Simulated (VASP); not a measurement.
# TiAu (P4mm) in VASP: a series of runs

Runs on TiAu. Level: PBEsol. Tasks: single point.

Everything below comes from runs of VASP 6.6.1. Logs are shortened: lines on timing, memory, paths and dates and some standing lists are left out, and cuts for length are marked.

### Step 1. The cell of the first run

Symmetry: P4mm, No. 99, tetragonal system. Conventional cell: a = 3.254 Å, b = 3.254 Å, c = 3.254 Å, α = 90.00°, β = 90.00°, γ = 90.00°. Within 3.4 Å of Ti (site symmetry 4mm) lie 8 Au at 2.59 to 3.09 Å and 6 Ti at 3.25 Å. Au (site symmetry 4mm) has 8 Ti at 2.59 to 3.09 Å and 6 Au at 3.25 Å within 3.4 Å.

### Step 2. Single point, PBEsol

INCAR reads:

```
SYSTEM = TiAu
PREC     = Accurate       ! precision mode
ENCUT    = 520            ! plane-wave cutoff, eV
EDIFF    = 1E-6           ! SCF threshold, eV
ISMEAR   = 0              ! smearing method
SIGMA    = 0.15           ! smearing width, eV
LREAL    = .FALSE.        ! projectors in reciprocal space
LASPH    = .TRUE.         ! aspherical terms in the spheres
NELM     = 100            ! most SCF steps
ALGO     = Fast           ! electronic algorithm
ISIF     = 2              ! what is computed and relaxed
LWAVE    = .FALSE.        ! write WAVECAR
LCHARG   = .FALSE.        ! write CHGCAR
GGA      = PS             ! functional
NBANDS   = 18             ! bands
```

KPOINTS reads:

```
Automatic mesh
0
G
  14 14 14
  0 0 0
```

POSCAR reads:

```
TiAu
1.0
    3.2540000000      0.0000000000      0.0000000000
    0.0000000000      3.2540000000      0.0000000000
    0.0000000000      0.0000000000      3.2540000000
Ti Au
1 1
Direct
    0.5000000000      0.5000000000      0.5000000000
   -0.1344499078      0.0000000000      0.0000000000
```

Potentials or basis: VASP PAW PBE potentials, release 64 (Ti_sv, Au).

Launch:

```
cat potpaw_PBE.64/Ti_sv/POTCAR potpaw_PBE.64/Au/POTCAR > POTCAR
mpirun -np 1 vasp_std > vasp.out
```

OUTCAR:

```text
SYSTEM = TiAu
   PREC = Accurate
   ENCUT = 520
   EDIFF = 1E-6
   ISMEAR = 0
   LREAL = .FALSE.
   LASPH = .TRUE.
   NELM = 100
   ISIF = 2
   GGA = PS

 ion  position               nearest neighbor table
   1  0.500  0.500  0.500-   2 2.59   2 2.59   2 2.59   2 2.59   2 3.09   2 3.09   2 3.09   2 3.09

   2  0.866  0.000  0.000-   1 2.59   1 2.59   1 2.59   1 2.59   1 3.09   1 3.09   1 3.09   1 3.09

  LATTYP: Found a simple cubic cell.
 ALAT       =     3.2540000000

  Lattice vectors:

 A1 = (   3.2540000000,   0.0000000000,   0.0000000000)
 A2 = (   0.0000000000,   3.2540000000,   0.0000000000)
 A3 = (   0.0000000000,   0.0000000000,   3.2540000000)

Analysis of symmetry for initial positions (statically):
=====================================================================
 Subroutine PRICEL returns:
 Original cell was already a primitive cell.

 Routine SETGRP: Setting up the symmetry group for a
 simple cubic supercell.

 Subroutine GETGRP returns: Found  8 space group operations
 (whereof  8 operations were pure point group operations)
 out of a pool of 48 trial point group operations.

The static configuration has the point symmetry C_4v.

Analysis of symmetry for dynamics (positions and initial velocities):
=====================================================================
 Subroutine PRICEL returns:
 Original cell was already a primitive cell.

 Routine SETGRP: Setting up the symmetry group for a
 simple cubic supercell.

 Subroutine GETGRP returns: Found  8 space group operations
 (whereof  8 operations were pure point group operations)
 out of a pool of 48 trial point group operations.

The dynamic configuration has the point symmetry C_4v.

 Subroutine INISYM returns: Found  8 space group operations
 (whereof  8 operations are pure point group operations),
 and found     1 'primitive' translations

----------------------------------------------------------------------------------------

                                     Primitive cell

  volume of cell :      34.4550

  direct lattice vectors                    reciprocal lattice vectors
     3.254000000  0.000000000  0.000000000     0.307314075  0.000000000  0.000000000
     0.000000000  3.254000000  0.000000000     0.000000000  0.307314075  0.000000000
     0.000000000  0.000000000  3.254000000     0.000000000  0.000000000  0.307314075

  length of vectors
     3.254000000  3.254000000  3.254000000     0.307314075  0.307314075  0.307314075

  position of ions in fractional coordinates (direct lattice)
     0.500000000  0.500000000  0.500000000
     0.865550092  0.000000000  0.000000000

  ion indices of the primitive-cell ions
   primitive index   ion index
                 1           1
                 2           2

----------------------------------------------------------------------------------------

 KPOINTS: Automatic mesh

Automatic generation of k-mesh.
 Grid dimensions read from file:
 generate k-points for:   14   14   14

 Generating k-lattice:

  Cartesian coordinates                     Fractional coordinates (reciprocal lattice)
     0.021951005  0.000000000  0.000000000     0.071428571  0.000000000  0.000000000
     0.000000000  0.021951005  0.000000000     0.000000000  0.071428571  0.000000000
     0.000000000  0.000000000  0.021951005     0.000000000  0.000000000  0.071428571

  Length of vectors
     0.021951005  0.021951005  0.021951005

  Shift w.r.t. Gamma in fractional coordinates (k-lattice)
     0.000000000  0.000000000  0.000000000

 Subroutine IBZKPT returns following result:
 ===========================================

 Found    288 irreducible k-points:

 Following reciprocal coordinates:
            Coordinates               Weight
  0.000000  0.000000  0.000000      1.000000
  0.071429  0.000000  0.000000      2.000000
  0.000000  0.071429  0.000000      4.000000
  0.142857  0.000000  0.000000      2.000000
  0.000000  0.142857  0.000000      4.000000
  0.214286  0.000000  0.000000      2.000000
[... 16 lines left out ...]
  0.071429  0.000000  0.214286      8.000000
  0.285714  0.071429  0.000000      8.000000
 [... further k-points ...]
   k-points           NKPTS =    288   k-points in BZ     NKDIM =    288   number of bands    NBANDS=     18
   number of dos      NEDOS =    301   number of ions     NIONS =      2
   total plane-waves  NPLWV =  13824
   dimension x,y,z NGX =    24 NGY =   24 NGZ =   24
   dimension x,y,z NGXF=    48 NGYF=   48 NGZF=   48
   ions per type =               1   1
   NGX,Y,Z   is equivalent  to a cutoff of  12.26, 12.26, 12.26 a.u.
   NGXF,Y,Z  is equivalent  to a cutoff of  24.52, 24.52, 24.52 a.u.
 SYSTEM =  TiAu
   PREC   = accura    normal or accurate (medium, high low for compatibility)
   ISTART =      0    job   : 0-new  1-cont  2-samecut
   ICHARG =      2    charge: 1-file 2-atom 10-const
   ISPIN  =      1    spin polarized calculation?
   LNONCOLLINEAR =      F non collinear calculations
   LSORBIT =      F    spin-orbit coupling
   LASPH  =      T    aspherical Exc in radial PAW
   ENCUT  =  520.0 eV  38.22 Ry    6.18 a.u.   6.05  6.05  6.05*2*pi/ulx,y,z
   NELM   =    100;   NELMIN=  2; NELMDL= -5     # of ELM steps
   EDIFF  = 0.1E-05   stopping-criterion for ELM
   LREAL  =      F    real-space projection
   EDIFFG = 0.1E-04   stopping-criterion for IOM
   NSW    =      0    number of steps for IOM
   IBRION =     -1    ionic relax: 0-MD 1-quasi-New 2-CG
   NFREE  =      0    steps in history (QN), initial steepest desc. (CG)
   ISIF   =      2    stress and relaxation
   ISYM   =      2    0-nonsym 1-usesym 2-fastsym
   POTIM  = 0.5000    time-step for ionic-motion
   TEBEG  =    0.0;   TEEND  =   0.0 temperature during run
   PSTRESS=    0.0 pullay stress
   NELECT =      23.0000    total number of electrons
   NUPDOWN=      -1.0000    fix difference up-down
   EMIN   =  10.00;   EMAX   =-10.00  energy-range for DOS
   EFERMI =   0.00;   METHOD = LEGACY
   ISMEAR =     0;   SIGMA  =   0.15  broadening in eV -4-tet -1-fermi 0-gaus
   EFERMI_NEDOS =   21; number of points for ismear=-14 and -15
   IALGO  =     68    algorithm
   IMIX   =      4    mixing-type and parameters
     AMIX     =   0.40;   BMIX     =  1.00
     AMIX_MAG =   1.60;   BMIX_MAG =  1.00
  volume/ion in A,a.u.               =      17.23       116.26
  Fermi-wavevector in a.u.,A,eV,Ry     =   1.430759  2.703743 27.852106  2.047072
  Thomas-Fermi vector in A             =   2.550570
   LORBIT       =      0    0 simple, 1 ext, 2 COOP (PROOUT), +10 PAW based schemes
   GGA     = PS    functional components
   LHFCALC =     F    Hartree Fock is set to
   AEXX    =    0.0000 exact exchange contribution
   IVDW    =     0    specifies the selected vdW correction
   LEPSILON=     F    determine dielectric tensor
   LRPA    =     F    only Hartree local field effects (RPA)
 non-spin polarized calculation
 RMM-DIIS sequential band-by-band and
 Gauss-broadening in eV      SIGMA  =   0.15
  energy-cutoff  :      520.00
  volume of cell :       34.46
 maximum number of plane-waves:       952
   NGX = 13   NGY = 13   NGZ = 13

 number of electron      23.0000004 magnetization

 Free energy of the ion-electron system (eV)
  ---------------------------------------------------
  ext. energy  EPLUGINS =         0.00000000
  ---------------------------------------------------
  free energy    TOTEN  =       -12.68918767 eV

  energy without entropy =      -12.65543119  energy(sigma->0) =      -12.67230943

 E-fermi :   9.2029     XC(G=0): -12.2157

 val. band max:        9.1994414623   @ k =   0.1429   0.5000   0.2857
 cond. band min:       9.2033139279   @ k =   0.3571   0.3571   0.0714
 fundamental gap:      0.0038724656
 Fermi energy:         9.2029357952

 k-point     1 :       0.0000    0.0000    0.0000
  band No.  band energies     occupation
      1     -47.9697      2.00000
      2     -24.3032      2.00000
      3     -24.3032      2.00000
      4     -24.1808      2.00000
      5       0.5049      2.00000
      6       2.5296      2.00000
[... 10 lines left out ...]
     17      15.9693      0.00000
     18      17.3423      0.00000

 k-point     2 :       0.0714    0.0000    0.0000
  band No.  band energies     occupation
      1     -47.9691      2.00000
      2     -24.3028      2.00000
      3     -24.3028      2.00000
      4     -24.1873      2.00000
      5       0.5914      2.00000
      6       2.5510      2.00000
[... 10 lines left out ...]
     17      16.1928      0.00000
     18      16.6494      0.00000

 k-point     3 :       0.0000    0.0714    0.0000
  band No.  band energies     occupation
      1     -47.9691      2.00000
      2     -24.3100      2.00000
      3     -24.3030      2.00000
      4     -24.1802      2.00000
      5       0.5954      2.00000
      6       2.5783      2.00000
[... 10 lines left out ...]
     17      16.2256      0.00000
     18      17.4417      0.00000

 k-point     4 :       0.1429    0.0000    0.0000
  band No.  band energies     occupation
      1     -47.9676      2.00000
      2     -24.3017      2.00000
      3     -24.3017      2.00000
      4     -24.2054      2.00000
      5       0.8428      2.00000
      6       2.6122      2.00000
[... 375 lines left out ...]
      4     -24.1754      2.00000
      5       1.3484      2.00000
      6       2.9408      2.00000
[... 10 lines left out ...]
     17      17.2662      0.00000
     18      18.3005      0.00000

 k-point    23 :       0.0714    0.0000    0.2143
  band No.  band energies     occupation
      1     -47.9646      2.00000
      2     -24.3561      2.00000
      3     -24.3011      2.00000
      4     -24.1821      2.00000
      5       1.3446      2.00000
      6       2.9084      2.00000
[... 10 lines left out ...]
     17      17.4494      0.00000
     18      18.0024      0.00000

 k-point    24 :       0.2857    0.0714    0.0000
  band No.  band energies     occupation
      1     -47.9625      2.00000
      2     -24.3048      2.00000
      3     -24.2979      2.00000
      4     -24.2591      2.00000
      5       1.7706      2.00000
      6       2.8525      2.00000
[... 10 lines left out ...]
     17      18.0750      0.00000
     18      18.8945      0.00000

 [... further k-points ...]

------------------------ aborting loop because EDIFF is reached ----------------------------------------

  FORCE on cell =-STRESS in cart. coord.  units (eV):
  Direction    XX          YY          ZZ          XY          YZ          ZX
  --------------------------------------------------------------------------------------
  -------------------------------------------------------------------------------------
  Total       -0.0159773      0.7220117      0.7220117      0.0000000      0.0000000      0.0000000
  in kB       -0.7429528     33.5739279     33.5739279      0.0000000      0.0000000      0.0000000
  external PRESSURE =      22.1349677 kB  Pullay stress =       0.0000000 kB

 VOLUME and BASIS-vectors are now :
 -----------------------------------------------------------------------------
  energy-cutoff  :      520.00
  volume of cell :       34.46
      direct lattice vectors                 reciprocal lattice vectors
     3.254000000  0.000000000  0.000000000     0.307314075  0.000000000  0.000000000
     0.000000000  3.254000000  0.000000000     0.000000000  0.307314075  0.000000000
     0.000000000  0.000000000  3.254000000     0.000000000  0.000000000  0.307314075

 POSITION                                       TOTAL-FORCE (eV/Angst)
 -----------------------------------------------------------------------------------
      1.62700      1.62700      1.62700        -1.370713      0.000000     -0.000000
      2.81650      0.00000      0.00000         1.370713     -0.000000      0.000000
 -----------------------------------------------------------------------------------
    total drift:                               -0.001872      0.000000      0.000000

  FREE ENERGIE OF THE ION-ELECTRON SYSTEM (eV)
  ---------------------------------------------------
  free  energy   TOTEN  =       -12.6891876733 eV

  energy  without entropy=      -12.6554311907  energy(sigma->0) =      -12.67230943
```

It took 3.6 min on 1 thread of Intel Xeon 8259CL, shared host; peak memory 0.29 GiB.

What came out:

```
Free energy            : -12.6892 eV
Pressure               : 2.2 GPa
Largest force          : 1.371 eV/Å
Band gap on the k mesh : zero (an odd number of electrons rules out a gap without spin polarisation)
```

Forces in eV/Å, atoms in the order of the input:
```
Ti  -1.371  0.000  0.000
Au   1.371  0.000  0.000
```

Stress tensor (GPa, compression positive):
```
-0.07  0.00  0.00
 0.00  3.36  0.00
 0.00  0.00  3.36
```

Caveat: the cell differs from its parent crystal (all Au atoms moved +0.438 Å, as atom 2 towards its neighbour atom 2 (Au) at 3.254 Å); the PAW data sets were made with another functional, which shifts forces and pressure a little; spin-orbit coupling is left out, which moves the levels of the heavy elements.

### Step 3. Single point, PBEsol

INCAR reads:

```
PREC = Accurate ; ENCUT = 520
EDIFF = 1E-6 ; ISMEAR = 0
SIGMA = 0.15 ; LREAL = F
LASPH = T ; NELM = 80
ALGO = Fast ; ISIF = 2
LWAVE = F ; LCHARG = F
GGA = PS ; NBANDS = 18
```

KPOINTS reads:

```
Automatic mesh
0
Gamma
  14 14 14
```

POSCAR, as its differences from that of step 2:

```diff
@@ -9,2 +9,2 @@
     0.5000000000      0.5000000000      0.5000000000
-   -0.1344499078      0.0000000000      0.0000000000
+   -0.0960356484      0.0000000000      0.0000000000
```

Potentials or basis: VASP PAW PBE potentials, release 64 (Ti_sv, Au).

Launch:

```
cat potpaw_PBE.64/Ti_sv/POTCAR potpaw_PBE.64/Au/POTCAR > POTCAR
mpirun -np 1 vasp_std > vasp.out
```

Run time: 4 min. Hardware: 1 thread of Intel Xeon 8259CL, shared host; peak memory 0.3 GiB.

Results (log left out):

```
Free energy            : -12.8205 eV
Pressure               : -1.3 GPa
Largest force          : 0.786 eV/Å
Band gap on the k mesh : zero (an odd number of electrons rules out a gap without spin polarisation)
```

Forces on the atoms (eV/Å):
```
Ti  -0.786  0.000  0.000
Au   0.786  0.000  0.000
```

Stress tensor (GPa, compression positive):
```
-2.25  0.00  0.00
 0.00 -0.88  0.00
 0.00  0.00 -0.88
```

Levels at points of the mesh, in eV from the Fermi level:
| k point | band 10 | band 11 | band 12 | band 13 | band 14 | band 15 |
| --- | --- | --- | --- | --- | --- | --- |
| (0.00, 0.00, 0.00) | -4.37 | -0.07 | 0.41 | 1.86 | 1.86 | 2.06 |
| (0.50, 0.00, 0.00) | -3.87 | -2.47 | -0.54 | 0.33 | 0.33 | 1.60 |
| (0.00, 0.50, 0.00) | -3.83 | -2.55 | -0.40 | 0.43 | 0.65 | 1.69 |
| (0.50, 0.50, 0.00) | -2.02 | -0.49 | -0.33 | 1.08 | 1.92 | 2.03 |
| (0.00, 0.50, 0.50) | -2.37 | -0.31 | -0.31 | 0.55 | 1.64 | 1.64 |
| (0.50, 0.50, 0.50) | -2.05 | -1.80 | -1.80 | 2.20 | 2.28 | 2.39 |

Caveat: the cell differs from its parent crystal (all Au atoms moved +0.312 Å, as atom 2 towards its neighbour atom 2 (Au) at 3.254 Å); the PAW data sets were made with another functional, which shifts forces and pressure a little; spin-orbit coupling is left out, which moves the levels of the heavy elements.

### Step 4. Single point, PBEsol

INCAR reads:

```
SYSTEM = TiAu
ALGO     = Fast           ! electronic algorithm
EDIFF    = 1E-7           ! SCF threshold, eV
ENCUT    = 520            ! plane-wave cutoff, eV
GGA      = PS             ! functional
ISIF     = 2              ! what is computed and relaxed
ISMEAR   = 0              ! smearing method
LASPH    = .True.         ! aspherical terms in the spheres
LCHARG   = .True.         ! write CHGCAR
LELF     = .True.         ! ELF
LREAL    = .False.        ! projectors in reciprocal space
LVHAR    = .True.       
LWAVE    = .False.        ! write WAVECAR
NBANDS   = 18             ! bands
NELM     = 80             ! most SCF steps
PREC     = Accurate       ! precision mode
SIGMA    = 0.15           ! smearing width, eV
```

KPOINTS reads:

```
k-points
0
Gamma
  14 14 14
  0 0 0
```

POSCAR, as its differences from that of step 3:

```diff
@@ -9,2 +9,2 @@
     0.5000000000      0.5000000000      0.5000000000
-   -0.0960356484      0.0000000000      0.0000000000
+   -0.0576213891      0.0000000000      0.0000000000
```

Launch:

```
cat potpaw_PBE.64/Ti_sv/POTCAR potpaw_PBE.64/Au/POTCAR > POTCAR
mpirun -np 1 vasp_std > vasp.out
```

It took 5.8 min on 1 thread of Intel Xeon 8259CL, shared host; peak memory 0.3 GiB.

It converged, with:

```
Free energy            : -12.8972 eV
Pressure               : -3.7 GPa
Largest force          : 0.456 eV/Å
Band gap on the k mesh : zero (an odd number of electrons rules out a gap without spin polarisation)
```

Forces in eV/Å, atoms in the order of the input:
```
Ti  -0.456  0.000  0.000
Au   0.456  0.000  0.000
```

Stress tensor (GPa, compression positive):
```
-3.98  0.00  0.00
 0.00 -3.55  0.00
 0.00  0.00 -3.55
```

Levels at points of the mesh, in eV from the Fermi level:
| k point | band 10 | band 11 | band 12 | band 13 | band 14 | band 15 |
| --- | --- | --- | --- | --- | --- | --- |
| (0.00, 0.00, 0.00) | -4.35 | 0.14 | 0.32 | 1.92 | 1.92 | 1.99 |
| (0.50, 0.00, 0.00) | -3.88 | -2.43 | -0.69 | 0.28 | 0.28 | 1.49 |
| (0.00, 0.50, 0.00) | -3.86 | -2.46 | -0.63 | 0.32 | 0.41 | 1.53 |
| (0.50, 0.50, 0.00) | -2.05 | -0.39 | -0.32 | 0.85 | 1.93 | 1.97 |
| (0.00, 0.50, 0.50) | -2.18 | -0.32 | -0.32 | 0.65 | 1.82 | 1.82 |
| (0.50, 0.50, 0.50) | -1.95 | -1.86 | -1.86 | 2.20 | 2.23 | 2.34 |

Caveat: the cell differs from its parent crystal (all Au atoms moved +0.188 Å, as atom 2 towards its neighbour atom 2 (Au) at 3.254 Å); the cell stands under tension; the PAW data sets were made with another functional, which shifts forces and pressure a little; spin-orbit coupling is left out, which moves the levels of the heavy elements.

### Step 5. The runs side by side

```csv
cell,further INCAR settings,gap on the mesh (eV),pressure (GPa),largest force (eV/Å)
"as given, atomic positions A",ALGO = Fast; EDIFF = 1e-06; NBANDS = 18,none,2.2,1.37
"as given, atomic positions B",ALGO = Fast; EDIFF = 1e-06; NBANDS = 18,none,-1.3,0.79
"as given, atomic positions C",ALGO = Fast; EDIFF = 1e-07; NBANDS = 18,none,-3.7,0.46
```

Alike in all rows: task single point; level PBEsol; potentials or basis VASP PAW PBE potentials, release 64 (Ti_sv, Au); no spin polarisation; k mesh 14 × 14 × 14; cutoff (eV) 520; smearing gaussian 0.15 eV.

Caveats: the PAW data sets were made with another functional, which shifts forces and pressure a little; spin-orbit coupling is left out, which moves the levels of the heavy elements; the cell stands under tension (at least some runs).

Absolute energies hang on the potentials; compare differences alone.
